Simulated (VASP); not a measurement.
# ScIn3 (Pm-3m) in VASP: a series of runs

Runs on ScIn3. Level: PBEsol. Tasks: electric field gradients.

Everything below comes from runs of VASP 6.6.1. Logs are shortened: lines on timing, memory, paths and dates and some standing lists are left out, and cuts for length are marked.

## Step 1: The cell of the first run

The structure is cubic, space group Pm-3m (No. 221). Conventional cell: a = 4.369 Å, b = 4.369 Å, c = 4.369 Å, α = 90.00°, β = 90.00°, γ = 90.00°. Within 4.1 Å of Sc (site symmetry m-3m) lie 12 In at 3.09 Å. In (site symmetry 4/mmm) has 4 Sc at 3.09 Å and 8 In at 3.09 Å within 4.1 Å.

## Step 2: Electric field gradients, PBEsol (volume scaled by 0.94)

INCAR reads:

```
SYSTEM = ScIn3
  PREC = Accurate
  ENCUT = 520
  EDIFF = 1E-8
  ISMEAR = -1
  SIGMA = 0.08
  LREAL = .False.
  LASPH = .True.
  NELM = 60
  ALGO = Normal
  ISIF = 2
  LWAVE = .False.
  LCHARG = .False.
  GGA = PS
  LEFG = .True.
  NBANDS = 33
```

KPOINTS reads:

```
Automatic mesh
0
Gamma
  8 8 8
  0 0 0
```

POSCAR reads:

```
ScIn3
1.0
    4.3689540449      0.0000000000      0.0000000000
    0.0000000000      4.3689540449      0.0000000000
    0.0000000000      0.0000000000      4.3689540449
Sc In
1 3
Direct
    0.0000000000      0.0000000000      0.0000000000
    0.0000000000      0.5000000000      0.5000000000
    0.5000000000      0.0000000000      0.5000000000
    0.5000000000      0.5000000000      0.0000000000
```

Potentials or basis: VASP PAW PBE potentials, release 64 (Sc_sv, In_d).

Run with:

```
$ cat potpaw_PBE.64/Sc_sv/POTCAR potpaw_PBE.64/In_d/POTCAR > POTCAR
$ mpirun -np 1 vasp_std > vasp.out
```

OUTCAR:

```text
SYSTEM = ScIn3
   PREC = Accurate
   ENCUT = 520
   EDIFF = 1E-8
   ISMEAR = -1
   LREAL = .False.
   LASPH = .True.
   NELM = 60
   ISIF = 2
   GGA = PS

 ion  position               nearest neighbor table
   1  0.000  0.000  0.000-   2 3.09   3 3.09   4 3.09   2 3.09   3 3.09   2 3.09   4 3.09   2 3.09
                             3 3.09   4 3.09   3 3.09   4 3.09
   2  0.000  0.500  0.500-   1 3.09   3 3.09   4 3.09   1 3.09   4 3.09   1 3.09   3 3.09   1 3.09
                             3 3.09   4 3.09   4 3.09   3 3.09
   3  0.500  0.000  0.500-   1 3.09   2 3.09   4 3.09   1 3.09   4 3.09   2 3.09   4 3.09   4 3.09
                             1 3.09   2 3.09   1 3.09   2 3.09
   4  0.500  0.500  0.000-   1 3.09   2 3.09   3 3.09   2 3.09   3 3.09   1 3.09   3 3.09   3 3.09
                             1 3.09   2 3.09   2 3.09   1 3.09

  LATTYP: Found a simple cubic cell.
 ALAT       =     4.3689540449

  Lattice vectors:

 A1 = (   4.3689540449,   0.0000000000,   0.0000000000)
 A2 = (   0.0000000000,   4.3689540449,   0.0000000000)
 A3 = (   0.0000000000,   0.0000000000,   4.3689540449)

Analysis of symmetry for initial positions (statically):
=====================================================================
 Subroutine PRICEL returns:
 Original cell was already a primitive cell.

 Routine SETGRP: Setting up the symmetry group for a
 simple cubic supercell.

 Subroutine GETGRP returns: Found 48 space group operations
 (whereof 48 operations were pure point group operations)
 out of a pool of 48 trial point group operations.

The static configuration has the point symmetry O_h .

Analysis of symmetry for dynamics (positions and initial velocities):
=====================================================================
 Subroutine PRICEL returns:
 Original cell was already a primitive cell.

 Routine SETGRP: Setting up the symmetry group for a
 simple cubic supercell.

 Subroutine GETGRP returns: Found 48 space group operations
 (whereof 48 operations were pure point group operations)
 out of a pool of 48 trial point group operations.

The dynamic configuration has the point symmetry O_h .

 Subroutine INISYM returns: Found 48 space group operations
 (whereof 48 operations are pure point group operations),
 and found     1 'primitive' translations

----------------------------------------------------------------------------------------

                                     Primitive cell

  volume of cell :      83.3935

  direct lattice vectors                    reciprocal lattice vectors
     4.368954045  0.000000000  0.000000000     0.228887736  0.000000000  0.000000000
     0.000000000  4.368954045  0.000000000     0.000000000  0.228887736  0.000000000
     0.000000000  0.000000000  4.368954045     0.000000000  0.000000000  0.228887736

  length of vectors
     4.368954045  4.368954045  4.368954045     0.228887736  0.228887736  0.228887736

  position of ions in fractional coordinates (direct lattice)
     0.000000000  0.000000000  0.000000000
     0.000000000  0.500000000  0.500000000
     0.500000000  0.000000000  0.500000000
     0.500000000  0.500000000  0.000000000

  ion indices of the primitive-cell ions
   primitive index   ion index
                 1           1
                 2           2
                 3           3
                 4           4

----------------------------------------------------------------------------------------

 KPOINTS: Automatic mesh

Automatic generation of k-mesh.
 Grid dimensions read from file:
 generate k-points for:    8    8    8

 Generating k-lattice:

  Cartesian coordinates                     Fractional coordinates (reciprocal lattice)
     0.028610967  0.000000000  0.000000000     0.125000000  0.000000000  0.000000000
     0.000000000  0.028610967  0.000000000     0.000000000  0.125000000  0.000000000
     0.000000000  0.000000000  0.028610967     0.000000000  0.000000000  0.125000000

  Length of vectors
     0.028610967  0.028610967  0.028610967
[... 37 lines left out ...]
   number of dos      NEDOS =    301   number of ions     NIONS =      4
   total plane-waves  NPLWV =  32768
   dimension x,y,z NGX =    32 NGY =   32 NGZ =   32
   dimension x,y,z NGXF=    64 NGYF=   64 NGZF=   64
   ions per type =               1   3
   NGX,Y,Z   is equivalent  to a cutoff of  12.18, 12.18, 12.18 a.u.
   NGXF,Y,Z  is equivalent  to a cutoff of  24.35, 24.35, 24.35 a.u.
 SYSTEM =  ScIn3
   PREC   = accura    normal or accurate (medium, high low for compatibility)
   ISTART =      0    job   : 0-new  1-cont  2-samecut
   ICHARG =      2    charge: 1-file 2-atom 10-const
   ISPIN  =      1    spin polarized calculation?
   LNONCOLLINEAR =      F non collinear calculations
   LSORBIT =      F    spin-orbit coupling
   LASPH  =      T    aspherical Exc in radial PAW
   ENCUT  =  520.0 eV  38.22 Ry    6.18 a.u.   8.12  8.12  8.12*2*pi/ulx,y,z
   NELM   =     60;   NELMIN=  2; NELMDL= -5     # of ELM steps
   EDIFF  = 0.1E-07   stopping-criterion for ELM
   LREAL  =      F    real-space projection
   EDIFFG = 0.1E-06   stopping-criterion for IOM
   NSW    =      0    number of steps for IOM
   IBRION =     -1    ionic relax: 0-MD 1-quasi-New 2-CG
   NFREE  =      0    steps in history (QN), initial steepest desc. (CG)
   ISIF   =      2    stress and relaxation
   ISYM   =      2    0-nonsym 1-usesym 2-fastsym
   POTIM  = 0.5000    time-step for ionic-motion
   TEBEG  =    0.0;   TEEND  =   0.0 temperature during run
   PSTRESS=    0.0 pullay stress
   NELECT =      50.0000    total number of electrons
   NUPDOWN=      -1.0000    fix difference up-down
   EMIN   =  10.00;   EMAX   =-10.00  energy-range for DOS
   EFERMI =   0.00;   METHOD = LEGACY
   ISMEAR =    -1;   SIGMA  =   0.08  broadening in eV -4-tet -1-fermi 0-gaus
   EFERMI_NEDOS =   21; number of points for ismear=-14 and -15
   IALGO  =     38    algorithm
   IMIX   =      4    mixing-type and parameters
     AMIX     =   0.40;   BMIX     =  1.00
     AMIX_MAG =   1.60;   BMIX_MAG =  1.00
  volume/ion in A,a.u.               =      20.85       140.69
  Fermi-wavevector in a.u.,A,eV,Ry     =   1.380450  2.608672 25.927837  1.905642
  Thomas-Fermi vector in A             =   2.505326
   LORBIT       =      0    0 simple, 1 ext, 2 COOP (PROOUT), +10 PAW based schemes
   GGA     = PS    functional components
   LHFCALC =     F    Hartree Fock is set to
   AEXX    =    0.0000 exact exchange contribution
   IVDW    =     0    specifies the selected vdW correction
   LEPSILON=     F    determine dielectric tensor
   LRPA    =     F    only Hartree local field effects (RPA)
 non-spin polarized calculation
  energy-cutoff  :      520.00
  volume of cell :       83.39
 maximum number of plane-waves:      2276
   NGX = 17   NGY = 17   NGZ = 17

 number of electron      49.9999968 magnetization

 Free energy of the ion-electron system (eV)
  ---------------------------------------------------
  ext. energy  EPLUGINS =         0.00000000
  ---------------------------------------------------
  free energy    TOTEN  =       -16.99899433 eV

  energy without entropy =      -16.96329568  energy(sigma->0) =      -16.98114501

 E-fermi :   8.9924     XC(G=0): -11.3244

 val. band max:        8.9428410342   @ k =   0.3750   0.1250   0.0000
 cond. band min:       8.9937214158   @ k =   0.5000   0.2500   0.0000
 fundamental gap:      0.0508803816
 Fermi energy:         8.9923939469

 k-point     1 :       0.0000    0.0000    0.0000
  band No.  band energies     occupation
      1     -40.5056      2.00000
      2     -19.2701      2.00000
      3     -19.2701      2.00000
      4     -19.2701      2.00000
      5      -6.2499      2.00000
      6      -6.2111      2.00000
[... 853 lines left out ...]
     32      13.6159      0.00000
     33      13.7512      0.00000

 [... further k-points ...]
[... 5 lines left out ...]
  --------------------------------------------------------------------------------------
  -------------------------------------------------------------------------------------
  Total        2.2378214      2.2378214      2.2378214      0.0000000      0.0000000      0.0000000
  in kB       42.9935759     42.9935759     42.9935759      0.0000000      0.0000000      0.0000000
  external PRESSURE =      42.9935759 kB  Pullay stress =       0.0000000 kB

 VOLUME and BASIS-vectors are now :
 -----------------------------------------------------------------------------
  energy-cutoff  :      520.00
  volume of cell :       83.39
      direct lattice vectors                 reciprocal lattice vectors
     4.368954045  0.000000000  0.000000000     0.228887736  0.000000000  0.000000000
     0.000000000  4.368954045  0.000000000     0.000000000  0.228887736  0.000000000
     0.000000000  0.000000000  4.368954045     0.000000000  0.000000000  0.228887736

 POSITION                                       TOTAL-FORCE (eV/Angst)
 -----------------------------------------------------------------------------------
      0.00000      0.00000      0.00000         0.000000      0.000000      0.000000
      0.00000      2.18448      2.18448         0.000000      0.000000      0.000000
      2.18448      0.00000      2.18448         0.000000      0.000000      0.000000
      2.18448      2.18448      0.00000         0.000000      0.000000      0.000000
 -----------------------------------------------------------------------------------
    total drift:                                0.000000     -0.000000     -0.000000

  FREE ENERGIE OF THE ION-ELECTRON SYSTEM (eV)
  ---------------------------------------------------
  free  energy   TOTEN  =       -16.9989943298 eV

  energy  without entropy=      -16.9632956818  energy(sigma->0) =      -16.98114501

 Electric field gradients (V/A^2)
---------------------------------------------------------------------
 ion       V_xx      V_yy      V_zz      V_xy      V_xz      V_yz
---------------------------------------------------------------------
   1      -0.000     0.000    -0.000    -0.000     0.000     0.000
   2     101.481   -50.740   -50.740    -0.000     0.000     0.000
   3     -50.740   101.481   -50.740    -0.000     0.000    -0.000
   4     -50.740   -50.740   101.481    -0.000     0.000     0.000
---------------------------------------------------------------------

 Electric field gradients after diagonalization (V/A^2)
 (convention: |V_zz| > |V_xx| > |V_yy|)
----------------------------------------------------------------------
 ion       V_xx      V_yy      V_zz     asymmetry (V_yy - V_xx)/ V_zz
----------------------------------------------------------------------
   1      -0.000     0.000    -0.000      -0.863
   2     -50.740   -50.740   101.481       0.000
   3     -50.740   -50.740   101.481       0.000
   4     -50.740   -50.740   101.481       0.000
----------------------------------------------------------------------

           NMR quadrupolar parameters

 Cq : quadrupolar parameter    Cq=e*Q*V_zz/h
 eta: asymmetry parameters     (V_yy - V_xx)/ V_zz
 Q  : nuclear electric quadrupole moment in mb (millibarn)
----------------------------------------------------------------------
 ion       Cq(MHz)       eta       Q (mb)
----------------------------------------------------------------------
   1      -0.000      -0.863       1.000
   2       0.245       0.000       1.000
   3       0.245       0.000       1.000
   4       0.245       0.000       1.000
----------------------------------------------------------------------
```

It took 3 min on 1 thread of Oxide Virtual Turin-like, shared host; peak memory 0.19 GiB.

What came out:

| Quantity | Value |
| --- | --- |
| Free energy | -16.9990 eV |
| Pressure | 4.3 GPa |
| Band gap on the k mesh | zero (band 25 reaches 9.20 eV, above the bottom of band 26 at 5.75 eV) |

Levels at points of the mesh, in eV from the Fermi level:
```tsv
k point	band 23	band 24	band 25	band 26	band 27	band 28
(0.00, 0.00, 0.00)	-2.18	-2.18	-2.18	1.43	1.43	1.43
(0.50, 0.00, 0.00)	-1.63	-1.09	-0.83	1.27	1.27	1.30
(0.50, 0.50, 0.00)	-4.36	-0.48	-0.48	1.11	1.64	1.70
(0.50, 0.50, 0.50)	-4.57	-3.24	-3.24	-3.24	1.53	1.96
```

Electric field gradients, principal values (V/Å²):
```tsv
atom	least	middle	greatest (by size)
1 Sc	0.000	0.000	0.000
2 In	-50.740	-50.740	101.481
3 In	-50.740	-50.740	101.481
4 In	-50.740	-50.740	101.481
```

Caveat: without QUAD_EFG the Cq values of the log hold for a quadrupole moment of 1 mb, not for the nuclei; the PAW data sets were made with another functional, which shifts forces and pressure a little; spin-orbit coupling is left out, which moves the levels of the heavy elements.

## Step 3: Electric field gradients, PBEsol (volume scaled by 0.94)

INCAR reads:

```
PREC = Accurate
ENCUT = 520
EDIFF = 1E-8
ISMEAR = -1
SIGMA = 0.08
LREAL = False
LASPH = True
NELM = 60
ALGO = Normal
ISIF = 2
LWAVE = False
LCHARG = False
GGA = PS
LEFG = True
NBANDS = 33
```

KPOINTS reads:

```
regular mesh
0
Gamma
  8 8 8
```

POSCAR is that of step 2.

Potentials or basis: VASP PAW PBE potentials, release 64 (Sc_sv, In_d).

Run with:

```
$ cat potpaw_PBE.64/Sc_sv/POTCAR potpaw_PBE.64/In_d/POTCAR > POTCAR
$ mpirun -np 1 vasp_std > vasp.out
```

OUTCAR:

```text
PREC = Accurate
   ENCUT = 520
   EDIFF = 1E-8
   ISMEAR = -1
   LREAL = False
   LASPH = True
   NELM = 60
   ISIF = 2
   GGA = PS

 ion  position               nearest neighbor table
   1  0.000  0.000  0.000-   2 3.09   3 3.09   4 3.09   2 3.09   3 3.09   2 3.09   4 3.09   2 3.09
                             3 3.09   4 3.09   3 3.09   4 3.09
   2  0.000  0.500  0.500-   1 3.09   3 3.09   4 3.09   1 3.09   4 3.09   1 3.09   3 3.09   1 3.09
                             3 3.09   4 3.09   4 3.09   3 3.09
   3  0.500  0.000  0.500-   1 3.09   2 3.09   4 3.09   1 3.09   4 3.09   2 3.09   4 3.09   4 3.09
                             1 3.09   2 3.09   1 3.09   2 3.09
   4  0.500  0.500  0.000-   1 3.09   2 3.09   3 3.09   2 3.09   3 3.09   1 3.09   3 3.09   3 3.09
                             1 3.09   2 3.09   2 3.09   1 3.09

  LATTYP: Found a simple cubic cell.
 ALAT       =     4.3689540449

[... 1094 lines left out ...]
   1      -0.000     0.000    -0.000    -0.000     0.000     0.000
   2     101.481   -50.740   -50.740    -0.000     0.000     0.000
   3     -50.740   101.481   -50.740    -0.000     0.000    -0.000
   4     -50.740   -50.740   101.481    -0.000     0.000     0.000
---------------------------------------------------------------------

 Electric field gradients after diagonalization (V/A^2)
 (convention: |V_zz| > |V_xx| > |V_yy|)
----------------------------------------------------------------------
 ion       V_xx      V_yy      V_zz     asymmetry (V_yy - V_xx)/ V_zz
----------------------------------------------------------------------
   1      -0.000     0.000    -0.000      -0.863
   2     -50.740   -50.740   101.481       0.000
   3     -50.740   -50.740   101.481       0.000
   4     -50.740   -50.740   101.481       0.000
----------------------------------------------------------------------

           NMR quadrupolar parameters

 Cq : quadrupolar parameter    Cq=e*Q*V_zz/h
 eta: asymmetry parameters     (V_yy - V_xx)/ V_zz
 Q  : nuclear electric quadrupole moment in mb (millibarn)
----------------------------------------------------------------------
 ion       Cq(MHz)       eta       Q (mb)
----------------------------------------------------------------------
   1      -0.000      -0.863       1.000
   2       0.245       0.000       1.000
   3       0.245       0.000       1.000
   4       0.245       0.000       1.000
----------------------------------------------------------------------
```

stdout:

```text
POSCAR found type information on POSCAR ScIn
 POSCAR found :  2 types and       4 ions
 scaLAPACK will be used
 -----------------------------------------------------------------------------
|                                                                             |
|                                                                             |
|     You enforced a specific xc type in the INCAR file but a different       |
|     I HOPE YOU KNOW WHAT YOU ARE DOING!                                     |
|                                                                             |
 -----------------------------------------------------------------------------

 LDA part: xc-table for (Slater+PW92), standard interpolation
 POSCAR, INCAR and KPOINTS ok, starting setup
 FFT: planning ... GRIDC
 FFT: planning ... GRID_SOFT
 FFT: planning ... GRID
 WAVECAR not read
 entering main loop
ion   1

ion   2

ion   3

ion   4
```

Run time: 3.1 min. Hardware: 1 thread of Oxide Virtual Turin-like, shared host; peak memory 0.19 GiB.

What came out:

```
Free energy            : -16.9990 eV
Pressure               : 4.3 GPa
Band gap on the k mesh : zero (band 25 reaches 9.20 eV, above the bottom of band 26 at 5.75 eV)
```

Levels at points of the mesh, in eV from the Fermi level:
```csv
k point,band 21,band 22,band 23,band 24,band 25,band 26,band 27,band 28,band 29,band 30
"(0.00, 0.00, 0.00)",-2.62,-2.62,-2.18,-2.18,-2.18,1.43,1.43,1.43,2.57,3.16
"(0.50, 0.00, 0.00)",-7.76,-1.63,-1.63,-1.09,-0.83,1.27,1.27,1.30,1.43,2.37
"(0.50, 0.50, 0.00)",-6.14,-6.14,-4.36,-0.48,-0.48,1.11,1.64,1.70,2.06,3.12
"(0.50, 0.50, 0.50)",-5.04,-5.04,-4.57,-3.24,-3.24,-3.24,1.53,1.96,1.96,3.02
```

Electric field gradients, principal values (V/Å²):
```
atom    least   middle  greatest (by size)
1 Sc    0.000    0.000               0.000
2 In  -50.740  -50.740             101.481
3 In  -50.740  -50.740             101.481
4 In  -50.740  -50.740             101.481
```

Caveat: without QUAD_EFG the Cq values of the log hold for a quadrupole moment of 1 mb, not for the nuclei; the PAW data sets were made with another functional, which shifts forces and pressure a little; spin-orbit coupling is left out, which moves the levels of the heavy elements.

(Continued in part 2 of 2.)
